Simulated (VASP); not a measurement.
# Ag16S7 (a cell with a defect) in VASP: further runs, part 3 of 3

VASP 6.6.1. Earlier steps stand in the parts before.

### 5 Single point, PBE

INCAR reads:

```
ALGO = Fast
EDIFF = 1E-6
ENCUT = 520
GGA = PE
ISIF = 2
ISMEAR = 1
LASPH = True
LCHARG = False
LREAL = Auto
LWAVE = False
NBANDS = 126
NELM = 100
PREC = Accurate
SIGMA = 0.15
```

KPOINTS reads:

```
k-points
0
Gamma
  2 3 2
```

POSCAR reads:

```
Ag16S7
1.0
    8.2677762600      0.0000000000      0.0000000000
    0.0000000000      5.8107798500      0.0000000000
   -0.5362840900      0.0000000000      8.0339064900
Ag S
16 7
Direct
    0.3891116419      0.1578548876      0.2449988685
    0.3604847218      0.6537335948      0.2661910495
    0.1879250099      0.9350204517      0.6670325335
    0.0968473737      0.3646143985      0.7883497285
    0.1058092229      0.3083102520      0.4178437979
    0.1632484161      0.9081018617      0.0249818691
    0.3711498222      0.5323509202      0.5987846642
    0.4088777503      0.1758985930      0.8914039526
    0.7012240646     -0.0367892100      0.3635119482
    0.8896297042      0.6151518544      0.2030180463
    0.6493439191      0.8662073129      0.7146962698
    0.6820690062      0.3824359307      0.7835025224
    0.6441915883      0.4836996191      0.4200738463
    0.5943704687      0.7968252316      0.0610106678
    0.9238147242      0.6740291495      0.5617348180
    0.8592631320      0.0859270206      1.0265572558
    0.1220555614      0.3279616591      0.1055635887
    0.1136188153      0.8372707495      0.3592665665
    0.3559998388      0.6678194838      0.8868527420
    0.4500641548      0.1186704742      0.5599322080
    0.6379545131      0.3240606336      0.1100614005
    0.8908438251      0.7074847277      0.8782759681
    0.8703043521      0.2030397004      0.5834867515
```

Potentials or basis: VASP PAW PBE potentials, release 64 (Ag, S).

Launch:

```sh
$ cat potpaw_PBE.64/Ag/POTCAR potpaw_PBE.64/S/POTCAR > POTCAR
$ mpirun -np 1 vasp_std > vasp.out
```

OUTCAR:

```text
EDIFF = 1E-6
   ENCUT = 520
   GGA = PE
   ISIF = 2
   ISMEAR = 1
   LASPH = True
   LREAL = Auto
   NELM = 100
   PREC = Accurate

 ion  position               nearest neighbor table
   1  0.389  0.158  0.245-  20 2.56  21 2.58  17 2.60   8 2.86   6 2.88   2 2.90   9 2.92   5 2.94
                             2 2.94  13 3.10  18 3.13  14 3.13   7 3.60
   2  0.360  0.654  0.266-  18 2.46  14 2.75  13 2.76   7 2.77   6 2.86   1 2.90   1 2.94  17 2.97
                            19 3.05   5 3.21   9 3.39
   3  0.188  0.935  0.667-  18 2.58  20 2.61  19 2.67  15 2.75   4 2.80   8 2.85   7 2.86   6 2.91
                             5 3.00  23 3.09   4 3.55
   4  0.097  0.365  0.788-  17 2.56  23 2.59  22 2.75   3 2.80  19 2.85  15 2.87   8 2.87   7 2.98
                             5 3.01  16 3.27   6 3.29  12 3.43   3 3.55
   5  0.106  0.308  0.418-  23 2.51  17 2.53  18 2.78   7 2.86  15 2.89   1 2.94  10 2.99   3 3.00
                             4 3.01  18 3.11  20 3.19   2 3.21
   6  0.163  0.908  0.025-  19 2.44  17 2.55  16 2.72  22 2.73  18 2.78   8 2.83   2 2.86   1 2.88
                             3 2.91  10 3.24   4 3.29
   7  0.371  0.532  0.599-  19 2.46  20 2.52   2 2.77  13 2.77   3 2.86   5 2.86   4 2.98  12 3.01
                            11 3.10   8 3.14   1 3.60
   8  0.409  0.176  0.891-  21 2.64  20 2.73  12 2.75   6 2.83   3 2.85   1 2.86   4 2.87  19 2.89
                            14 2.96  19 2.98  11 3.10   7 3.14  17 3.15
   9  0.701  0.963  0.364-  23 2.59  14 2.71  20 2.84  13 2.87  15 2.89  10 2.91   1 2.92  11 2.94
[... 27 lines left out ...]
  23  0.870  0.203  0.583-   5 2.51  12 2.54   4 2.59   9 2.59  13 2.75  15 2.78  11 2.92   3 3.09
                            15 3.11

  LATTYP: Found a simple monoclinic cell.
 ALAT       =     8.0517857718
 B/A-ratio  =     0.7216759132
 C/A-ratio  =     1.0268251658
 COS(beta)  =    -0.0666043664

  Lattice vectors:

 A1 = (  -0.5362840900,   0.0000000000,   8.0339064900)
 A2 = (   0.0000000000,  -5.8107798500,   0.0000000000)
 A3 = (   8.2677762600,   0.0000000000,   0.0000000000)

Analysis of symmetry for initial positions (statically):
=====================================================================
 Subroutine PRICEL returns:
 Original cell was already a primitive cell.

 Routine SETGRP: Setting up the symmetry group for a
 simple monoclinic supercell.

 Subroutine GETGRP returns: Found  1 space group operations
 (whereof  1 operations were pure point group operations)
 out of a pool of  4 trial point group operations.

The static configuration has the point symmetry C_1 .

Analysis of symmetry for dynamics (positions and initial velocities):
=====================================================================
 Subroutine PRICEL returns:
 Original cell was already a primitive cell.

 Routine SETGRP: Setting up the symmetry group for a
 simple monoclinic supercell.

 Subroutine GETGRP returns: Found  1 space group operations
 (whereof  1 operations were pure point group operations)
 out of a pool of  4 trial point group operations.

The dynamic configuration has the point symmetry C_1 .

 Subroutine INISYM returns: Found  1 space group operations
 (whereof  1 operations are pure point group operations),
 and found     1 'primitive' translations

----------------------------------------------------------------------------------------

                                     Primitive cell

  volume of cell :     385.9668

  direct lattice vectors                    reciprocal lattice vectors
     8.267776260  0.000000000  0.000000000     0.120951507  0.000000000  0.008073827
     0.000000000  5.810779850  0.000000000     0.000000000  0.172093940  0.000000000
    -0.536284090  0.000000000  8.033906490     0.000000000  0.000000000  0.124472447
[... 98 lines left out ...]
   NGXF,Y,Z  is equivalent  to a cutoff of  25.74, 27.47, 24.78 a.u.
 SYSTEM =  unknown system
   PREC   = accura    normal or accurate (medium, high low for compatibility)
   ISTART =      0    job   : 0-new  1-cont  2-samecut
   ICHARG =      2    charge: 1-file 2-atom 10-const
   ISPIN  =      1    spin polarized calculation?
   LNONCOLLINEAR =      F non collinear calculations
   LSORBIT =      F    spin-orbit coupling
   LASPH  =      T    aspherical Exc in radial PAW
   ENCUT  =  520.0 eV  38.22 Ry    6.18 a.u.  15.37 10.80 14.97*2*pi/ulx,y,z
   NELM   =    100;   NELMIN=  2; NELMDL= -5     # of ELM steps
   EDIFF  = 0.1E-05   stopping-criterion for ELM
   LREAL  =      T    real-space projection
   EDIFFG = 0.1E-04   stopping-criterion for IOM
   NSW    =      0    number of steps for IOM
   IBRION =     -1    ionic relax: 0-MD 1-quasi-New 2-CG
   NFREE  =      0    steps in history (QN), initial steepest desc. (CG)
   ISIF   =      2    stress and relaxation
   ISYM   =      2    0-nonsym 1-usesym 2-fastsym
   POTIM  = 0.5000    time-step for ionic-motion
   TEBEG  =    0.0;   TEEND  =   0.0 temperature during run
   PSTRESS=    0.0 pullay stress
   NELECT =     218.0000    total number of electrons
   NUPDOWN=      -1.0000    fix difference up-down
   EMIN   =  10.00;   EMAX   =-10.00  energy-range for DOS
   EFERMI =   0.00;   METHOD = LEGACY
   ISMEAR =     1;   SIGMA  =   0.15  broadening in eV -4-tet -1-fermi 0-gaus
   EFERMI_NEDOS =   21; number of points for ismear=-14 and -15
   IALGO  =     68    algorithm
   IMIX   =      4    mixing-type and parameters
     AMIX     =   0.40;   BMIX     =  1.00
     AMIX_MAG =   1.60;   BMIX_MAG =  1.00
  volume/ion in A,a.u.               =      16.78       113.24
  Fermi-wavevector in a.u.,A,eV,Ry     =   1.353247  2.557266 24.916037  1.831277
  Thomas-Fermi vector in A             =   2.480518
   LORBIT       =      0    0 simple, 1 ext, 2 COOP (PROOUT), +10 PAW based schemes
   GGA     = PE    functional components
   LHFCALC =     F    Hartree Fock is set to
   AEXX    =    0.0000 exact exchange contribution
   IVDW    =     0    specifies the selected vdW correction
   LEPSILON=     F    determine dielectric tensor
   LRPA    =     F    only Hartree local field effects (RPA)
 non-spin polarized calculation
 RMM-DIIS sequential band-by-band and
 Methfessel and Paxton  Order N= 1 SIGMA  =   0.15
  energy-cutoff  :      520.00
  volume of cell :      385.97
 maximum number of plane-waves:     10416
 NGX is ok and might be reduce to    64
   NGX = 31   NGY = 21   NGZ = 29

 number of electron     218.0000003 magnetization

 Free energy of the ion-electron system (eV)
  ---------------------------------------------------
  ext. energy  EPLUGINS =         0.00000000
  ---------------------------------------------------
  free energy    TOTEN  =       -69.51791635 eV

  energy without entropy =      -69.50982180  energy(sigma->0) =      -69.51521816

 E-fermi :   8.2329     XC(G=0): -11.7546

 val. band max:        8.1666727376   @ k =   0.5000   0.0000   0.5000
 cond. band min:       8.2421597034   @ k =   0.5000   0.3333  -0.0000
 fundamental gap:      0.0754869658
 Fermi energy:         8.2328803052

 k-point     1 :       0.0000    0.0000    0.0000
  band No.  band energies     occupation
      1      -5.8364      2.00000
      2      -5.2721      2.00000
      3      -5.1713      2.00000
      4      -5.1584      2.00000
      5      -5.0468      2.00000
      6      -4.9136      2.00000
[... 981 lines left out ...]
    120      11.8014      0.00000
    121      11.9025      0.00000
 [bands above 121 left out]

------------------------ aborting loop because EDIFF is reached ----------------------------------------

  FORCE on cell =-STRESS in cart. coord.  units (eV):
  Direction    XX          YY          ZZ          XY          YZ          ZX
  --------------------------------------------------------------------------------------
  -------------------------------------------------------------------------------------
  Total       27.7555292     24.0754261     24.1373620     -0.6986650      0.9082887     -1.8253486
  in kB      115.2153078     99.9389206    100.1960214     -2.9002116      3.7703754     -7.5771604
  external PRESSURE =     105.1167499 kB  Pullay stress =       0.0000000 kB

 VOLUME and BASIS-vectors are now :
 -----------------------------------------------------------------------------
  energy-cutoff  :      520.00
  volume of cell :      385.97
      direct lattice vectors                 reciprocal lattice vectors
     8.267776260  0.000000000  0.000000000     0.120951507  0.000000000  0.008073827
     0.000000000  5.810779850  0.000000000     0.000000000  0.172093940  0.000000000
    -0.536284090  0.000000000  8.033906490     0.000000000  0.000000000  0.124472447

 POSITION                                       TOTAL-FORCE (eV/Angst)
 -----------------------------------------------------------------------------------
      3.08570      0.91726      1.96830        -0.046249     -0.072575      0.019610
      2.83765      3.79870      2.13855         0.095861     -0.004831     -0.028544
      1.19600      5.43320      5.35888         0.017780      0.002457     -0.002203
      0.37793      2.11869      6.33353        -0.024624      0.020029      0.000113
      0.65072      1.79152      3.35692         0.015130     -0.020839      0.006832
      1.33630      5.27678      0.20070        -0.024460      0.050595      0.008061
[... 15 lines left out ...]
      6.89429      4.11104      7.05599         0.003074      0.035428     -0.029910
      6.88257      1.17982      4.68768         0.106521     -0.033656     -0.035630
 -----------------------------------------------------------------------------------
    total drift:                                0.002589     -0.010805     -0.006718

  FREE ENERGIE OF THE ION-ELECTRON SYSTEM (eV)
  ---------------------------------------------------
  free  energy   TOTEN  =       -69.5179163473 eV

  energy  without entropy=      -69.5098217978  energy(sigma->0) =      -69.51521816
```

Wall time 5 min (1 thread of Intel Xeon 6975P-C (Granite Rapids), shared host); peak memory 0.57 GiB.

Results:

| Property | Result |
| --- | --- |
| Free energy | -69.5179 eV |
| Pressure | 10.5 GPa |
| Largest force | 0.156 eV/Å |
| Band gap on the k mesh | none (metal or under the smearing width) |

Forces in eV/Å, atoms in the order of the input:
```
Ag  -0.046 -0.073  0.020
Ag   0.096 -0.005 -0.029
Ag   0.018  0.002 -0.002
Ag  -0.025  0.020  0.000
Ag   0.015 -0.021  0.007
Ag  -0.024  0.051  0.008
Ag  -0.030  0.096 -0.002
Ag  -0.011 -0.020  0.010
Ag  -0.022 -0.051 -0.015
Ag  -0.005  0.000  0.021
Ag  -0.010 -0.051 -0.024
Ag  -0.016 -0.009  0.032
Ag   0.003 -0.016  0.003
Ag   0.023 -0.011  0.009
Ag  -0.022  0.033 -0.011
Ag  -0.013 -0.024  0.002
S    0.016 -0.038 -0.006
S    0.072  0.007  0.086
S   -0.051 -0.006 -0.016
S   -0.110  0.107  0.029
S    0.031  0.006 -0.058
S    0.003  0.035 -0.030
S    0.107 -0.034 -0.036
```

Levels at points of the mesh, in eV from the Fermi level:
```csv
k point,band 106,band 107,band 108,band 109,band 110,band 111,band 112,band 113
"(0.00, 0.00, 0.00)",-0.91,-0.81,-0.68,-0.34,0.24,0.62,1.31,1.42
"(0.50, 0.00, 0.00)",-0.98,-0.84,-0.56,-0.37,0.40,0.79,1.40,1.58
"(0.00, 0.00, 0.50)",-1.16,-1.05,-0.69,-0.37,0.03,0.73,0.95,1.12
"(0.50, 0.00, 0.50)",-1.30,-1.06,-0.88,-0.32,-0.07,0.64,1.23,1.53
```

Caveat: the k mesh is coarse (spacing up to 0.39 Å⁻¹), so the values aren't converged.
